# SnSe2: the in-plane lattice constant from dispersion-corrected density functionals

## Experimental context

Hexagonal SnSe2 films were grown by selenising sputtered tin on soda lime glass ("Band Gap Engineering of Hexagonal SnSe2 Nanostructured Thin Films for Infra-Red Photodetection", 2017, doi:10.1038/s41598-017-15519-x). The in-plane constant compared here comes from Rietveld refinement of X-ray diffraction on a polycrystalline film about 1 µm thick, with a strain of 0.12 %. The temperature of the measurement is not recorded here.

| quantity | measured | unit | method |
| --- | --- | --- | --- |
| lattice constant a | 3.818 (printed as 0.3818 nm) | Å | XRD, Rietveld refinement |

## Strategy

The relaxations start from entry 1548807 of the Crystallography Open Database, a layered P-3m1 cell with a = 3.811 Å, and treat the film as an infinite, strain-free crystal with static nuclei. The aim is 1 % in a, about 0.04 Å, enough to choose a structural set-up for later electronic work. Film strain and thermal expansion amount to a few tenths of a percent at most, so the aim can be tested, except for a result lying that close to its edge.

For a van der Waals layered selenide, the sensible first choice is a meta-GGA with a dispersion term. Plain PBE tends to make the Sn–Se bonds, and with them a, too long by a percent or more, which would use up the whole allowance or exceed it, and it leaves the layers almost unbound. The main doubt afterwards will be how far a depends on the dispersion model; a second dispersion term on the same functional can test that.

## Round 1: A meta-GGA with non-local dispersion

The first relaxation uses r2SCAN+rVV10, which describes the covalent bonds within a layer and the attraction between layers together. Its 600 eV cutoff and 9×9×5 mesh should be ample for a gapped crystal with a three-atom cell. The in-plane constant is expected within 1 % of the measured 3.818 Å. Static nuclei alone would place it slightly below, while any remaining overestimate of the bond length would push it the other way.

r2SCAN+rVV10, VASP (Relax cell and atoms: r2SCAN+rVV10 in VASP). VASP 6.6.1; cutoff 600 eV; k mesh 9×9×5; occupations gaussian 0.03 eV; irreducible k points 50; atoms in the cell 3; VASP PAW PBE potentials, recommended (Sn_d, Se); valence electrons in the cell 26; start structure a model cell of the same structure type, not a measured one; basis plane waves; dispersion rVV10, a non-local correlation term.

| run | lattice constant a (Å) |
| --- | --- |
| r2SCAN+rVV10, VASP | 3.829, +0.011 (+0.29 %) |

Reading. Conventional cell after relaxing cell and atoms.

Also read from the output: ionic steps 6; pressure 0.02 GPa; SCF iterations 67.

Note: The potentials were made for PBE.

The relaxed in-plane constant is 3.829 Å, 0.29 % above the measured value and well inside the 1 % aim. The expected range held, but the sign deserves attention: a crystal with static nuclei should come out slightly shorter than the film, not longer. Adding the usual few tenths of a percent for zero-point motion and thermal expansion would widen the excess to roughly half a percent or a little more, still within the aim. The film's 0.12 % strain is too small to alter that judgement.

The relaxation began from a model cell of the same structure type, not from the database entry named in the plan. The residual pressure of 0.02 GPa shows that the cell is close to a stationary point, not that the other start would lead to the same one, so this point stays open. A more serious reservation is that the PAW potentials were generated for PBE, so the core is not fully consistent with r2SCAN.

## Round 2: How much dispersion matters in-plane

Two relaxations, both started from the database cell and not from the model cell of round 1, test the dispersion model: r2SCAN alone, at the same cutoff, mesh and smearing, and r2SCAN+D3(BJ), with an 8×8×5 mesh and 0.05 eV smearing, changes that should be minor for a gapped crystal. Dispersion also attracts selenium atoms within a layer, so removing it should lengthen a slightly. The three values are expected to lie within about 0.5 % of one another.

- r2SCAN, VASP (Relax cell and atoms: r2SCAN in VASP). VASP 6.6.1; cutoff 600 eV; k mesh 9×9×5; occupations gaussian 0.03 eV; irreducible k points 50; atoms in the cell 3; VASP PAW PBE potentials, recommended (Sn_d, Se); valence electrons in the cell 26; basis plane waves.
- r2SCAN+D3(BJ), VASP (Relax cell and atoms: r2SCAN+D3(BJ) in VASP). VASP 6.6.1; cutoff 600 eV; k mesh 8×8×5; occupations gaussian 0.05 eV; irreducible k points 40; atoms in the cell 3; VASP PAW PBE potentials, recommended (Sn_d, Se); valence electrons in the cell 26; basis plane waves; dispersion D3, pairwise, with Becke-Johnson damping.

| run | lattice constant a (Å) |
| --- | --- |
| r2SCAN, VASP | 3.843, +0.025 (+0.64 %) |
| r2SCAN+D3(BJ), VASP | 3.827, +0.009 (+0.22 %) |

Also from r2SCAN, VASP: ionic steps 11; pressure −0.02 GPa; SCF iterations 120.

r2SCAN+D3(BJ), VASP, where it differs from r2SCAN, VASP: pressure −0.04 GPa; SCF iterations 89.

As before, for r2SCAN, VASP; r2SCAN+D3(BJ), VASP: the potentials were made for PBE.

Without a dispersion term r2SCAN gives 3.843 Å, 0.35 % longer than with rVV10, as expected if the attraction shortens the in-plane axis. Replacing rVV10 by D3(BJ) changes a by only 0.0025 Å. That difference also contains the other start cell, the slightly coarser mesh and the wider smearing of the D3(BJ) run, and is too small to rank the two terms. All three values lie within 0.5 % of one another, as forecast.

Dispersion-free r2SCAN also meets the aim, but thermal and zero-point lengthening of a few tenths of a percent would bring it close to the 1 % edge, whereas both corrected versions keep more room.

The relaxations end at this point because the aim is met and the choice of dispersion term, the main doubt named in the plan, moves a by far less than that aim. The dependence on the underlying functional is left untested.

## Summary of runs

| run | lattice constant a (Å) |
| --- | --- |
| measured | 3.818 |
| r2SCAN+rVV10, VASP | 3.829, +0.011 (+0.29 %) |
| r2SCAN, VASP | 3.843, +0.025 (+0.64 %) |
| r2SCAN+D3(BJ), VASP | 3.827, +0.009 (+0.22 %) |

The second figure of each cell is the deviation from the measurement, taken before rounding.

## How well the simulation matches

For the lattice constant a, the adopted level is r2SCAN+rVV10, with 3.829 Å against the measured 3.818 Å. The excess of 0.29 % meets the 1 % aim, and would still do so after a few tenths of a percent were added for zero-point motion and thermal expansion. The cost was modest in steps: the three-atom cell relaxed in 6 ionic steps and 67 SCF iterations.

r2SCAN+D3(BJ) serves equally well for this quantity. The non-local term is kept because it was the initial choice, not because these numbers favour it. r2SCAN alone also passes, but with less room for the missing thermal and zero-point lengthening.

The reference has some play of its own. The film's strain is given as 0.12 %, but its kind is not recorded here. Only a uniform strain would shift a; it could then explain less than half of the excess, or hide some of it. The database cell has a = 3.811 Å, which is 0.007 Å shorter than the film value; against that cell the excess would be larger, not smaller. A slight overestimate of the Sn–Se bond length by r2SCAN, or the use of potentials made for PBE, are other possible causes; none of the runs separates them.

Cutoff and k mesh were not raised to check convergence, so the settings rest on general experience with gapped crystals. Nor does agreement in a validate the layer spacing, to which dispersion matters most. Before band gaps or interlayer properties are built on this set-up, the relaxed c axis should be compared with diffraction, and one relaxation repeated with a higher cutoff and a denser mesh.

Timing: 3 of the runs behind this (VASP; inputs of 3 atoms) needed 15 to 19 min of wall time each, on one MPI rank of various AMD EPYC and Intel Xeon processors. Among them: r2SCAN+D3(BJ) cell relaxation, 15 min; r2SCAN cell relaxation, 18 min. Launch command: `mpirun -np 1 vasp_std > vasp.out`. This isn't a like-for-like benchmark. The hosts were shared, so the times are rough.
